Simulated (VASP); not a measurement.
The cell holds one Si (diamond) (111) slab, with vacuum along c, ions free to move until forces fall under 0.03 eV/Å, no reconstruction beyond this cell, dipole correction on.

Consider the following.

```xyz
10
Lattice="3.8668 0.0000 0.0000 -1.9334 3.3488 0.0000 0.0000 0.0000 30.8900" Properties=species:S:1:pos:R:3 pbc="T T T"
Si     0.0000     0.0000     9.5177
Si     0.0000     2.2325     8.8853
Si     1.9334     1.1163    12.6775
Si     0.0000     0.0000    11.9054
Si     0.0000     2.2325    15.8374
Si     1.9334     1.1163    15.0526
Si     0.0000     0.0000    18.9846
Si     0.0000     2.2325    18.2125
Si     1.9334     1.1163    22.0047
Si     0.0000     0.0000    21.3723
```

Calculation: PBE GGA, VASP's PBE PAW potentials (set 64) (plane waves; VASP). Settings: 400 eV cut-off, 8×8×1 Γ-centred mesh, first-order Methfessel-Paxton smearing of 0.10 eV, potentials Si.

Slab and bulk use different k-meshes, so the surface energy is good to a few per cent at best.

| Property | Result |
|---|---|
| surface energy | 1.58 J/m² |
| work function | 4.60 eV |
| band gap (on the k-mesh) | none (metal, semimetal or under 0.01 eV) |

Measured: work function 4.60 eV (computed value off by +0.00 eV), as given by Richard Tran et al., Surface Science (2019), arXiv:1902.07811. Real Si(111) surfaces reconstruct, while this slab keeps the ideal surface cell, so the close match is no test of the functional. The missing gap belongs to the half-filled dangling bonds of this ideal surface, not to bulk Si. No magnetic moments were set, and spin polarisation could split this narrow surface band.

The cell is a thin slab with vacuum, built from Si (diamond): (111) face.
